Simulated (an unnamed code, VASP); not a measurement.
# BP in two plane-wave programs, part 2 of 2

One calculation is typed for both programs; each brings its own data sets. How far apart do they land? The structure shown comes from an earlier run, which isn't shown and may have moved the atoms alone.

VASP 6.6.1 and the unnamed code.

So far: Set-up; the unnamed code: elastic constants, LDA.

### 3. VASP: elastic constants, LDA

Level of this step: LDA; plane waves and PAW (B, P) (VASP).

The same cell, functional (in two slightly different forms) and mesh now go to VASP, with its own data sets.

Lines of VASP's logs that name or quote its potential files are left out.

The input, INCAR:

```
SYSTEM = BP
PREC = Accurate
ENCUT = 500
EDIFF = 1E-08
NELM = 120
ISMEAR = 0
SIGMA = 0.01
LREAL = .FALSE.
ALGO = Normal
GGA = CA
NBANDS = 10
LORBIT = 11
LWAVE = .FALSE.
LCHARG = .FALSE.
ISIF = 3
IBRION = 6
NFREE = 2
POTIM = 0.015
NSW = 1
LASPH = .TRUE.
GGA_COMPAT = .FALSE.
EFERMI = MIDGAP
```

The input, POSCAR:

```
BP
1.0
   -2.2384252876      0.0000000000      2.2384252876
    0.0000000000      2.2384252876      2.2384252876
   -2.2384252876      2.2384252876      0.0000000000
B P
1 1
Direct
    0.0000000000      0.0000000000      0.0000000000
    0.2500000000      0.2500000000      0.2500000000
```

The input, KPOINTS:

```
Automatic mesh
0
Gamma
12 12 12
0 0 0
```

The projector-augmented-wave data sets are B and P (LDA family, release 64).

Run with:

```bash
mpirun -np 1 vasp_std
```

What it wrote:

```text
[banner, memory and clock lines left out]
running    1 mpi-ranks, on    1 nodes
 distrk:  each k-point on    1 cores,    1 groups
 distr:  one band on    1 cores,    1 groups

 POSCAR found type information on POSCAR B P
 POSCAR found :  2 types and       2 ions
 LDA part: xc-table for (Slater(with rela. corr.)+CA(PZ))
 , standard interpolation
 POSCAR, INCAR and KPOINTS ok, starting setup
 FFT: planning ... GRIDC
 FFT: planning ... GRID_SOFT
 FFT: planning ... GRID
 WAVECAR not read
 entering main loop
       N       E                     dE             d eps       ncg     rms          rms(c)
DAV:   1     0.799562723366E+01    0.79956E+01   -0.39767E+03  1440   0.695E+02
DAV:   2    -0.148048683645E+02   -0.22800E+02   -0.21837E+02  2088   0.114E+02
DAV:   3    -0.153188808965E+02   -0.51401E+00   -0.51302E+00  1766   0.160E+01
DAV:   4    -0.153208014014E+02   -0.19205E-02   -0.19203E-02  1788   0.111E+00
DAV:   5    -0.153208109107E+02   -0.95092E-05   -0.95090E-05  1714   0.726E-02    0.779E+00
DAV:   6    -0.145374332723E+02    0.78338E+00   -0.18087E+00  1606   0.634E+00    0.412E+00
DAV:   7    -0.144114534335E+02    0.12598E+00   -0.30545E-01  1844   0.296E+00    0.131E+00
DAV:   8    -0.143983450680E+02    0.13108E-01   -0.35550E-02  1722   0.106E+00    0.248E-01
DAV:   9    -0.143983750948E+02   -0.30027E-04   -0.73514E-04  1644   0.206E-01    0.164E-01
DAV:  10    -0.143983709741E+02    0.41207E-05   -0.14007E-04  1622   0.713E-02    0.349E-02
DAV:  11    -0.143983727833E+02   -0.18093E-05   -0.61397E-06  1796   0.136E-02    0.378E-02
DAV:  12    -0.143983724831E+02    0.30027E-06   -0.18359E-06  1654   0.621E-03    0.919E-03
DAV:  13    -0.143983724903E+02   -0.72117E-08   -0.63631E-08  1766   0.167E-03
   1 F= -.14398372E+02 E0= -.14398372E+02  d E =0.000000E+00
[... from here on, the cycles between the ionic steps are left out ...]
   2 F= -.14395868E+02 E0= -.14395868E+02  d E =0.000000E+00
   3 F= -.14389374E+02 E0= -.14389374E+02  d E =0.000000E+00
   8 F= -.14394855E+02 E0= -.14394855E+02  d E =0.000000E+00
   9 F= -.14394855E+02 E0= -.14394855E+02  d E =0.000000E+00
  10 F= -.14394855E+02 E0= -.14394855E+02  d E =0.000000E+00
  11 F= -.14394855E+02 E0= -.14394855E+02  d E =0.000000E+00
  12 F= -.14394855E+02 E0= -.14394855E+02  d E =0.000000E+00
  13 F= -.14394855E+02 E0= -.14394855E+02  d E =0.000000E+00
  14 F= -.14396108E+02 E0= -.14396108E+02  d E =0.000000E+00
  15 F= -.14396108E+02 E0= -.14396108E+02  d E =0.000000E+00
  16 F= -.14396108E+02 E0= -.14396108E+02  d E =0.000000E+00
 Finite differences progress:
  Degree of freedom:   8/  8
  Displacement:        1/  2
  Total:              15/ 16
 bond charge predicted
       N       E                     dE             d eps       ncg     rms          rms(c)
DAV:   1    -0.143952413587E+02    0.86646E-03   -0.27663E-01  5608   0.292E+00    0.238E-01
DAV:   2    -0.143962063429E+02   -0.96498E-03   -0.11701E-02  6420   0.818E-01    0.125E-01
DAV:   3    -0.143961090635E+02    0.97279E-04   -0.17503E-04  6852   0.936E-02    0.256E-02
DAV:   4    -0.143961086058E+02    0.45772E-06   -0.15617E-05  6628   0.300E-02    0.529E-03
DAV:   5    -0.143961078091E+02    0.79674E-06   -0.21629E-06  6706   0.895E-03    0.150E-03
DAV:   6    -0.143961078227E+02   -0.13659E-07   -0.25920E-07  6504   0.341E-03    0.461E-04
DAV:   7    -0.143961078226E+02    0.14927E-09   -0.65070E-09  3606   0.612E-04
  17 F= -.14396108E+02 E0= -.14396108E+02  d E =0.000000E+00
 Finite differences progress:
  Degree of freedom:   8/  8
  Displacement:        2/  2
  Total:              16/ 16
```

Hardware: 1 MPI rank of Intel Xeon Platinum 8259CL at 2.50GHz (Skylake/Cascade Lake), shared host.

From OUTCAR (step 3):

```text
ion  position               nearest neighbor table
   1  0.000  0.000  0.000-   2 1.94   2 1.94   2 1.94   2 1.94
   2  0.250  0.250  0.250-   1 1.94   1 1.94   1 1.94   1 1.94

  LATTYP: Found a face centered cubic cell.
 ALAT       =     4.4768505752

 Subroutine GETGRP returns: Found 24 space group operations
 (whereof 24 operations were pure point group operations)

The static configuration has the point symmetry T_d .

 Found     72 irreducible k-points:

   k-points           NKPTS =     72   k-points in BZ     NKDIM =     72   number of bands    NBANDS=     10

   dimension x,y,z NGX =    24 NGY =   24 NGZ =   24
   dimension x,y,z NGXF=    48 NGYF=   48 NGZF=   48

   ENCUT  =  500.0 eV  36.75 Ry    6.06 a.u.   5.77  5.77  5.77*2*pi/ulx,y,z

   NELECT =       8.0000    total number of electrons

 k-points in reciprocal lattice and weights: Automatic mesh
   0.00000000  0.00000000  0.00000000       0.001
   0.08333333  0.00000000  0.00000000       0.005
   0.16666667  0.00000000  0.00000000       0.005
   0.25000000  0.00000000  0.00000000       0.005
   0.33333333  0.00000000  0.00000000       0.005
   0.41666667  0.00000000  0.00000000       0.005
   0.50000000  0.00000000  0.00000000       0.002
   0.08333333  0.08333333  0.00000000       0.003
   0.16666667  0.08333333  0.00000000       0.014
[...]
-0.33333333  0.50000000  0.16666667       0.007
  -0.25000000  0.50000000  0.25000000       0.003

 average (electrostatic) potential at core
       1 -29.4180       2 -81.7938

 E-fermi :   8.5229

 k-point     1 :       0.0000    0.0000    0.0000
  band No.  band energies     occupation
      1      -7.8552      2.00000
      2       7.7798      2.00000
      3       7.8993      2.00000
      4       8.0165      2.00000
      5      11.2644      0.00000
      6      11.3412      0.00000
      7      11.4211      0.00000
      8      15.8942      0.00000
      9      19.4457      0.00000
    ...

 k-point     2 :       0.0833    0.0000    0.0000
  band No.  band energies     occupation
      1      -7.7259      2.00000
      2       6.8647      2.00000
      3       7.6417      2.00000
      4       7.7840      2.00000
      5      11.5799      0.00000
      6      11.6588      0.00000
      7      11.7662      0.00000
      8      16.2221      0.00000
      9      19.6165      0.00000
    ...

 k-point     3 :       0.1667    0.0000    0.0000
  band No.  band energies     occupation
      1      -7.3408      2.00000
      2       4.9745      2.00000
      3       7.1739      2.00000
      4       7.3042      2.00000
      5      12.0480      0.00000
      6      12.2136      0.00000
      7      12.3300      0.00000
      8      17.0068      0.00000
      9      18.8951      0.00000
    ...

  Total        0.2125301      0.2168689      0.2168689      0.0000000     -0.1276079      0.0000000
  in kB       15.1800529     15.4899545     15.4899545      0.0000000     -9.1144474      0.0000000
  external PRESSURE =      15.3866540 kB  Pullay stress =       0.0000000 kB

  energy-cutoff  :      500.00
  volume of cell :       22.43
      direct lattice vectors                 reciprocal lattice vectors
    -2.238425288  0.000000000  2.238425288    -0.223371315 -0.223371315  0.223371315
     0.000000000  2.238425288  2.238425288     0.223371315  0.223371315  0.223371315
    -2.238425288  2.238425288  0.000000000    -0.223371315  0.223371315 -0.223371315

 POSITION                                       TOTAL-FORCE (eV/Angst)
 -----------------------------------------------------------------------------------
      0.00000      0.00000      0.00000        -0.301864      0.000000      0.000000
     -1.13421      1.11921      1.11921         0.301864     -0.000000     -0.000000
 -----------------------------------------------------------------------------------
    total drift:                                0.000068      0.000000      0.000000

  FREE ENERGIE OF THE ION-ELECTRON SYSTEM (eV)
  ---------------------------------------------------
  free  energy   TOTEN  =       -14.3961078226 eV

  energy  without entropy=      -14.3961078226  energy(sigma->0) =      -14.39610782

  SYMMETRIZED ELASTIC MODULI (kBar)
 Direction    XX          YY          ZZ          XY          YZ          ZX
 --------------------------------------------------------------------------------
 XX        3635.2302    873.9420    873.9420     -0.0000     -0.0000      0.0000
 YY         873.9420   3635.2302    873.9420      0.0000      0.0000      0.0000
 ZZ         873.9420    873.9420   3635.2302      0.0000     -0.0000     -0.0000
 XY          -0.0000      0.0000      0.0000   2234.3827      0.0000      0.0000
 YZ          -0.0000      0.0000     -0.0000      0.0000   2234.3827      0.0000
 ZX           0.0000      0.0000     -0.0000      0.0000      0.0000   2234.3827
 --------------------------------------------------------------------------------

 Eigenvectors and eigenvalues of the dynamical matrix
 ----------------------------------------------------

   1 f  =   24.773370 THz   155.655674 2PiTHz  826.350674 cm-1   102.454380 meV
             X         Y         Z           dx          dy          dz
      0.000000  0.000000  0.000000     0.860961    0.000000    0.000000
     -1.119213  1.119213  1.119213    -0.508672    0.000000    0.000000

   2 f  =   24.773370 THz   155.655674 2PiTHz  826.350674 cm-1   102.454380 meV
             X         Y         Z           dx          dy          dz
      0.000000  0.000000  0.000000    -0.000000    0.824859    0.246698
     -1.119213  1.119213  1.119213    -0.000000   -0.487342   -0.145754

   3 f  =   24.773370 THz   155.655674 2PiTHz  826.350674 cm-1   102.454380 meV
             X         Y         Z           dx          dy          dz
      0.000000  0.000000  0.000000    -0.000000    0.246698   -0.824859
     -1.119213  1.119213  1.119213     0.000000   -0.145754    0.487342

   4 f/i=    0.000495 THz     0.003113 2PiTHz    0.016524 cm-1     0.002049 meV
             X         Y         Z           dx          dy          dz
      0.000000  0.000000  0.000000    -0.437338    0.236630   -0.107184
     -1.119213  1.119213  1.119213    -0.740224    0.400513   -0.181416

   5 f/i=    0.000495 THz     0.003113 2PiTHz    0.016524 cm-1     0.002049 meV
             X         Y         Z           dx          dy          dz
      0.000000  0.000000  0.000000    -0.259072   -0.412713    0.145933
     -1.119213  1.119213  1.119213    -0.438497   -0.698544    0.247002

   6 f/i=    0.000495 THz     0.003113 2PiTHz    0.016524 cm-1     0.002049 meV
             X         Y         Z           dx          dy          dz
      0.000000  0.000000  0.000000    -0.019077    0.180058    0.475354
     -1.119213  1.119213  1.119213    -0.032290    0.304761    0.804569

 ELASTIC MODULI CONTR FROM IONIC RELAXATION (kBar)
 Direction    XX          YY          ZZ          XY          YZ          ZX
 --------------------------------------------------------------------------------
 XX          -0.0000     -0.0000     -0.0000     -0.0000     -0.0000     -0.0000
 YY          -0.0000     -0.0000     -0.0000     -0.0000     -0.0000     -0.0000
 ZZ          -0.0000     -0.0000     -0.0000     -0.0000     -0.0000     -0.0000
 XY          -0.0000     -0.0000     -0.0000   -257.2284      0.0000      0.0000
 YZ          -0.0000     -0.0000     -0.0000      0.0000   -257.2284      0.0000
 ZX          -0.0000     -0.0000     -0.0000      0.0000      0.0000   -257.2284
 --------------------------------------------------------------------------------

 TOTAL ELASTIC MODULI (kBar)
 Direction    XX          YY          ZZ          XY          YZ          ZX
 --------------------------------------------------------------------------------
 XX        3635.2302    873.9420    873.9420     -0.0000     -0.0000      0.0000
 YY         873.9420   3635.2302    873.9420      0.0000      0.0000      0.0000
 ZZ         873.9420    873.9420   3635.2302      0.0000     -0.0000     -0.0000
 XY          -0.0000      0.0000      0.0000   1977.1543      0.0000      0.0000
 YZ          -0.0000      0.0000     -0.0000      0.0000   1977.1543      0.0000
 ZX           0.0000      0.0000     -0.0000      0.0000      0.0000   1977.1543
 --------------------------------------------------------------------------------

 total charge
# of ion       s       p       d       tot
------------------------------------------
    1        0.671   1.331   0.000   2.002
    2        0.995   1.608   0.000   2.603
--------------------------------------------------
tot          1.666   2.939   0.000   4.605

[... 3 further parts left out ...]
```

CONTCAR:

```
BP
   1.00000000000000
    -2.2384252876000001    0.0000000000000000    2.2384252876000001
     0.0000000000000000    2.2384252876000001    2.2384252876000001
    -2.2384252876000001    2.2384252876000001    0.0000000000000000
  B               P
     1     1
Direct
     0.0000000000000000    0.0000000000000000    0.0000000000000000
     0.2533505697248628    0.2466494302751372    0.2533505697248628
```

The last energy, forces, stress and levels in OUTCAR belong to the last displaced cell, not to the cell of POSCAR.

Levels, forces or a CONTCAR printed for this step are those of its last displaced cell, not of the structure at rest.

### 4. Side by side

Known differences besides the potentials themselves: the two LDA forms differ slightly; fixed occupations in the unnamed code, narrow Gaussian smearing in VASP; the cutoff is 1034.03 eV in the unnamed code and 500 eV in VASP; VASP's log shows a relativistic correction to its local exchange, the unnamed code's none; VASP takes each elastic constant from one size of strain, the unnamed code from those that its log lists. Total energies have different zeros and are not compared.

Both answers:

| quantity | unnamed code | VASP | difference |
| --- | --- | --- | --- |
| C11 (GPa) | 364.1 | 363.5 | +0.15 % |
| C22 (GPa) | 364.1 | 363.5 | +0.15 % |
| C33 (GPa) | 364.1 | 363.5 | +0.15 % |
| C12 (GPa) | 86.9 | 87.4 | -0.52 % |
| C13 (GPa) | 86.9 | 87.4 | -0.52 % |
| C23 (GPa) | 86.9 | 87.4 | -0.52 % |
| C44 (GPa) | 197.9 | 197.7 | +0.10 % |
| C55 (GPa) | 197.9 | 197.7 | +0.10 % |
| C66 (GPa) | 197.9 | 197.7 | +0.10 % |

### 5. Summary of results

```yaml
difference_in_c12_elastic_constants_lda: -0.52 %
```

In words: The difference in C12 is -0.52 % (elastic constants, LDA), within the 5 % picked in this series as the mark of a large difference. Such differences can come from data sets, numerical settings and the points named under the comparisons, not from the functional's error against experiment.

[Lines on the potential files, build, host, timing and source positions are cut from VASP's logs without a mark.]

[Logs are printed without paths, hosts, clocks, repeated set-up lines and the standing remarks that a program may print on its own settings, such as how far it seeks lower states.]

[Hosts, paths, dates, database ids (printed as entryN), source tags and the programs' standing remarks are cut or masked in the printed files.]

[VASP runs that did not converge can be left out without a line of their own.]
